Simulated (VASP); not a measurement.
# AlSi₅₃: charge states: Al on Si

AlSi₅₃, defect, 54 atoms in the cell. PBE, charged point defect in a supercell; PAW potentials Al, Si (PBE set).

Defect: Al on Si; Supercell matrix on the primitive cell: 3 × 0 × 0, 0 × 3 × 0, 0 × 0 × 3; Charges run (e): 0, -1; Atoms relaxed: yes.

## Input

INCAR.step1:
```
PREC = Accurate
ENCUT = 370
EDIFF = 1E-7
ISMEAR = 0
SIGMA = 0.05
ALGO = Normal
LREAL = False
LASPH = True
NELM = 100
LWAVE = False
LCHARG = False
IBRION = 2
NSW = 30
ISIF = 3
EDIFFG = -0.005
KPAR = 4
```

INCAR.step2:
```
PREC = Accurate
ENCUT = 350
EDIFF = 1E-8
ISMEAR = 0
SIGMA = 0.05
ALGO = Normal
LREAL = False
LASPH = True
NELM = 100
LWAVE = False
LCHARG = False
LEPSILON = True
IBRION = 8
KPAR = 4
```

INCAR.step3:
```
PREC = Accurate
ENCUT = 360
EDIFF = 1E-6
ISMEAR = 1
SIGMA = 0.15
ALGO = Normal
LREAL = False
LASPH = True
NELM = 100
LWAVE = False
LCHARG = False
IBRION = 2
NSW = 25
ISIF = 3
EDIFFG = -0.01
KPAR = 4
```

INCAR.step4, as INCAR.step3 but for:
```
- ENCUT = 360
- IBRION = 2
- NSW = 25
- ISIF = 3
- EDIFFG = -0.01
+ ENCUT = 310
```

INCAR.step5:
```
PREC = Accurate
ENCUT = 310
EDIFF = 1E-6
ISMEAR = 0
SIGMA = 0.05
ALGO = Normal
LREAL = Auto
LASPH = True
NELM = 100
LWAVE = False
LCHARG = False
ISYM = 2
KPAR = 2
NCORE = 4
```

INCAR.step6, as INCAR.step5 but for:
```
- EDIFF = 1E-6
- ISYM = 2
+ EDIFF = 1E-5
+ ISYM = 0
+ ISPIN = 2
+ NUPDOWN = 1
+ IBRION = 2
+ NSW = 40
+ EDIFFG = -0.03
+ POTIM = 0.4
```

INCAR.step7, as INCAR.step6 but for:
```
- ISPIN = 2
- NUPDOWN = 1
+ NELECT = 216.0
```

KPOINTS.step1:
```
k-points
0
Gamma
  7 7 7
```

KPOINTS.step2:
```
k-points
0
Gamma
  8 8 8
```

KPOINTS.step3:
```
k-points
0
Gamma
  14 14 14
```

KPOINTS.step5:
```
k-points
0
Gamma
  2 2 2
```

POSCAR.step1:
```
Si
1.0
    0.0000000000      2.7218511900      2.7218511900
    2.7218511900      0.0000000000      2.7218511900
    2.7218511900      2.7218511900      0.0000000000
Si
2
Direct
    0.0000000000      0.0000000000      0.0000000000
    0.2500000000      0.2500000000      0.2500000000
```

POSCAR.step2:
```
Si
1.0
    0.0000000000      2.7341591783      2.7341591783
    2.7341591783      0.0000000000      2.7341591783
    2.7341591783      2.7341591783      0.0000000000
Si
2
Direct
    0.0000000000      0.0000000000      0.0000000000
    0.2500000000      0.2500000000      0.2500000000
```

POSCAR.step3:
```
Al
1.0
    0.0000000000      2.0248050000      2.0248050000
    2.0248050000      0.0000000000      2.0248050000
    2.0248050000      2.0248050000      0.0000000000
Al
1
Direct
    0.0000000000      0.0000000000      0.0000000000
```

POSCAR.step4:
```
Al
1.0
    0.0000000000      2.0176213501      2.0176213501
    2.0176213501      0.0000000000      2.0176213501
    2.0176213501      2.0176213501      0.0000000000
Al
1
Direct
    0.0000000000      0.0000000000      0.0000000000
```

POSCAR.step5:
```
Si
1.0
    0.0000000000      8.2024775349      8.2024775349
    8.2024775349      0.0000000000      8.2024775349
    8.2024775349      8.2024775349      0.0000000000
Si
54
Direct
    0.0000000000      0.0000000000      0.0000000000
    0.0000000000      0.0000000000      0.3333333330
    0.0000000000      0.0000000000      0.6666666670
    0.0000000000      0.3333333330      0.0000000000
    0.0000000000      0.3333333330      0.3333333330
    0.0000000000      0.3333333330      0.6666666670
    0.0000000000      0.6666666670      0.0000000000
    0.0000000000      0.6666666670      0.3333333330
    0.0000000000      0.6666666670      0.6666666670
    0.3333333330      0.0000000000      0.0000000000
    0.3333333330      0.0000000000      0.3333333330
    0.3333333330      0.0000000000      0.6666666670
    0.3333333330      0.3333333330      0.0000000000
    0.3333333330      0.3333333330      0.3333333330
    0.3333333330      0.3333333330      0.6666666670
    0.3333333330      0.6666666670      0.0000000000
    0.3333333330      0.6666666670      0.3333333330
    0.3333333330      0.6666666670      0.6666666670
    0.6666666670      0.0000000000      0.0000000000
    0.6666666670      0.0000000000      0.3333333330
    0.6666666670      0.0000000000      0.6666666670
    0.6666666670      0.3333333330      0.0000000000
    0.6666666670      0.3333333330      0.3333333330
    0.6666666670      0.3333333330      0.6666666670
    0.6666666670      0.6666666670      0.0000000000
    0.6666666670      0.6666666670      0.3333333330
    0.6666666670      0.6666666670      0.6666666670
    0.0833333330      0.0833333330      0.0833333330
    0.0833333330      0.0833333330      0.4166666670
    0.0833333330      0.0833333330      0.7500000000
    0.0833333330      0.4166666670      0.0833333330
    0.0833333330      0.4166666670      0.4166666670
    0.0833333330      0.4166666670      0.7500000000
    0.0833333330      0.7500000000      0.0833333330
    0.0833333330      0.7500000000      0.4166666670
    0.0833333330      0.7500000000      0.7500000000
    0.4166666670      0.0833333330      0.0833333330
    0.4166666670      0.0833333330      0.4166666670
    0.4166666670      0.0833333330      0.7500000000
    0.4166666670      0.4166666670      0.0833333330
    0.4166666670      0.4166666670      0.4166666670
    0.4166666670      0.4166666670      0.7500000000
    0.4166666670      0.7500000000      0.0833333330
    0.4166666670      0.7500000000      0.4166666670
    0.4166666670      0.7500000000      0.7500000000
    0.7500000000      0.0833333330      0.0833333330
    0.7500000000      0.0833333330      0.4166666670
    0.7500000000      0.0833333330      0.7500000000
    0.7500000000      0.4166666670      0.0833333330
    0.7500000000      0.4166666670      0.4166666670
    0.7500000000      0.4166666670      0.7500000000
    0.7500000000      0.7500000000      0.0833333330
    0.7500000000      0.7500000000      0.4166666670
    0.7500000000      0.7500000000      0.7500000000
```

POSCAR.step6:
```
AlSi53
1.0
    0.0000000000      8.2024775349      8.2024775349
    8.2024775349      0.0000000000      8.2024775349
    8.2024775349      8.2024775349      0.0000000000
Si Al
53 1
Direct
    0.0000000000      0.0000000000      0.3333333330
    0.0000000000      0.0000000000      0.6666666670
    0.0000000000      0.3333333330      0.0000000000
    0.0000000000      0.3333333330      0.3333333330
    0.0000000000      0.3333333330      0.6666666670
    0.0000000000      0.6666666670      0.0000000000
    0.0000000000      0.6666666670      0.3333333330
    0.0000000000      0.6666666670      0.6666666670
    0.3333333330      0.0000000000      0.0000000000
    0.3333333330      0.0000000000      0.3333333330
    0.3333333330      0.0000000000      0.6666666670
    0.3333333330      0.3333333330      0.0000000000
    0.3333333330      0.3333333330      0.3333333330
    0.3333333330      0.3333333330      0.6666666670
    0.3333333330      0.6666666670      0.0000000000
    0.3333333330      0.6666666670      0.3333333330
    0.3333333330      0.6666666670      0.6666666670
    0.6666666670      0.0000000000      0.0000000000
    0.6666666670      0.0000000000      0.3333333330
    0.6666666670      0.0000000000      0.6666666670
    0.6666666670      0.3333333330      0.0000000000
    0.6666666670      0.3333333330      0.3333333330
    0.6666666670      0.3333333330      0.6666666670
    0.6666666670      0.6666666670      0.0000000000
    0.6666666670      0.6666666670      0.3333333330
    0.6666666670      0.6666666670      0.6666666670
    0.0842659780      0.0855216970      0.0817545420
    0.0833333330      0.0833333330      0.4166666670
    0.0826567080      0.0857777170      0.7480676570
    0.0833333330      0.4166666670      0.0833333330
    0.0833333330      0.4166666670      0.4166666670
    0.0833333330      0.4166666670      0.7500000000
    0.0807487480      0.7491587910      0.0905384730
    0.0833333330      0.7500000000      0.4166666670
    0.0833333330      0.7500000000      0.7500000000
    0.4166666670      0.0833333330      0.0833333330
    0.4166666670      0.0833333330      0.4166666670
    0.4166666670      0.0833333330      0.7500000000
    0.4166666670      0.4166666670      0.0833333330
    0.4166666670      0.4166666670      0.4166666670
    0.4166666670      0.4166666670      0.7500000000
    0.4166666670      0.7500000000      0.0833333330
    0.4166666670      0.7500000000      0.4166666670
    0.4166666670      0.7500000000      0.7500000000
    0.7516702270      0.0818703610      0.0786274380
    0.7500000000      0.0833333330      0.4166666670
    0.7500000000      0.0833333330      0.7500000000
    0.7500000000      0.4166666670      0.0833333330
    0.7500000000      0.4166666670      0.4166666670
    0.7500000000      0.4166666670      0.7500000000
    0.7500000000      0.7500000000      0.0833333330
    0.7500000000      0.7500000000      0.4166666670
    0.7500000000      0.7500000000      0.7500000000
    0.9984760700      0.9996952140      0.0027430740
```

POSCAR.step7:
```
AlSi53
1.0
    0.0000000000      8.2024775349      8.2024775349
    8.2024775349      0.0000000000      8.2024775349
    8.2024775349      8.2024775349      0.0000000000
Si Al
53 1
Direct
    0.0004318860      0.0005823630      0.3332810500
    0.0004005860      0.0004210240      0.6657979500
    0.0003008400      0.3340842740      0.0002044590
    0.0000304980      0.3332653920      0.3333095070
    0.0002328370      0.3335553360      0.6659298490
    0.0004584220      0.6660366020      0.0008053990
    0.9999508200      0.6653361890      0.3347982730
    0.0001680410      0.6668343960      0.6668664920
    0.3335903250      0.0003972870      0.0002513490
    0.3332857540      0.0000487690      0.3333960390
    0.3333688210      0.0005011430      0.6656849330
    0.3332666080      0.3334240360      0.0000463250
    0.3334390890      0.3332181250      0.3332954940
    0.3332644390      0.3332385710      0.6667520770
    0.3330693060      0.6658119670      0.0007818750
    0.3332686870      0.6667643610      0.3332393060
    0.3331792760      0.6668080230      0.6668427300
    0.6655654830      0.0000914870      0.9999973090
    0.6659343450      0.0005776240      0.3327368790
    0.6666687370      0.0001737690      0.6661677290
    0.6657531030      0.3333643440      0.0002423900
    0.6667842550      0.3331885270      0.3332157350
    0.6667355700      0.3332699610      0.6667375610
    0.6665941980      0.6664531330      0.0001748580
    0.6667343800      0.6667542960      0.3332551000
    0.6661558870      0.6668415940      0.6668325880
    0.0856351090      0.0860724520      0.0852409350
    0.0830585100      0.0830420380      0.4169925860
    0.0853432260      0.0855318020      0.7437872760
    0.0830719960      0.4172594690      0.0830716130
    0.0831369950      0.4165722830      0.4171776580
    0.0833048460      0.4166287190      0.7500334350
    0.0850977090      0.7434594700      0.0867771210
    0.0833005970      0.7503465720      0.4166467340
    0.0832780720      0.7502563890      0.7505867590
    0.4167717940      0.0831335630      0.0831214290
    0.4171253940      0.0830141930      0.4168256040
    0.4164450770      0.0832865140      0.7500118660
    0.4169171360      0.4169674990      0.0830603420
    0.4167133950      0.4166690790      0.4166751990
    0.4166514450      0.4167324950      0.7499556030
    0.4163870900      0.7501415730      0.0833012550
    0.4166615460      0.7499463640      0.4167216510
    0.4158989870      0.7503086760      0.7505288870
    0.7436880890      0.0853352190      0.0846369840
    0.7502522700      0.0832775950      0.4159347790
    0.7501927720      0.0832902780      0.7497518880
    0.7500988100      0.4162453800      0.0832877460
    0.7499266110      0.4166791830      0.4166807020
    0.7500036120      0.4166313760      0.7500633300
    0.7502763730      0.7498527600      0.0833011680
    0.7497393330      0.7503638650      0.4166097670
    0.7499824400      0.7500081730      0.7500081620
    0.0002263030      0.9999282100      0.0002974500
```

Commands (each step's output is kept before the next begins):
```
cat potpaw_PBE.64/Si/POTCAR > POTCAR
cp INCAR.step1 INCAR
cp KPOINTS.step1 KPOINTS
cp POSCAR.step1 POSCAR
mpirun -np 8 vasp_std > vasp.out
rm WAVECAR CHG
cp INCAR.step2 INCAR
cp KPOINTS.step2 KPOINTS
cp POSCAR.step2 POSCAR
mpirun -np 8 vasp_std > vasp.out
cat potpaw_PBE.64/Al/POTCAR > POTCAR
rm WAVECAR CHG
cp INCAR.step3 INCAR
cp KPOINTS.step3 KPOINTS
cp POSCAR.step3 POSCAR
mpirun -np 8 vasp_std > vasp.out
rm WAVECAR CHG
cp INCAR.step4 INCAR
cp POSCAR.step4 POSCAR
mpirun -np 8 vasp_std > vasp.out
cat potpaw_PBE.64/Si/POTCAR > POTCAR
rm WAVECAR CHG
cp INCAR.step5 INCAR
cp KPOINTS.step5 KPOINTS
cp POSCAR.step5 POSCAR
mpirun -np 8 vasp_std > vasp.out
cat potpaw_PBE.64/Si/POTCAR potpaw_PBE.64/Al/POTCAR > POTCAR
rm WAVECAR CHG
cp INCAR.step6 INCAR
cp POSCAR.step6 POSCAR
mpirun -np 8 vasp_std > vasp.out
rm WAVECAR CHG
cp INCAR.step7 INCAR
cp POSCAR.step7 POSCAR
mpirun -np 8 vasp_std > vasp.out
```

## Result

- Host's gap (eV): 0.65

Formation energy at the valence top:

| Charge | Uncorrected (eV) | Point-charge term (eV) | Alignment term (eV) | Corrected (eV) | Carrier in a band |
|---|---|---|---|---|---|
| 0 | 1.03 | 0.00 | 0.00 | 1.03 | hole |
| -1 | 0.96 | 0.14 | 0.01 | 1.11 | none |

Transition levels (eV over the valence top):

| From | To | Level | Uncorrected |
|---|---|---|---|
| 0 | -1 | 0.09 | – |

Limits: the host's gap is that of the functional run, which is below the measured one under PBE, so levels near the band edges can shift or sink into the bands; in charge 0 the added or missing electron sits at a band edge and not on the defect, so that state is shallow or not bound in this cell.

VASP 6.6.1 took 710 s on 8 cores (Intel Xeon 6975P-C (Granite Rapids)), a shared host.
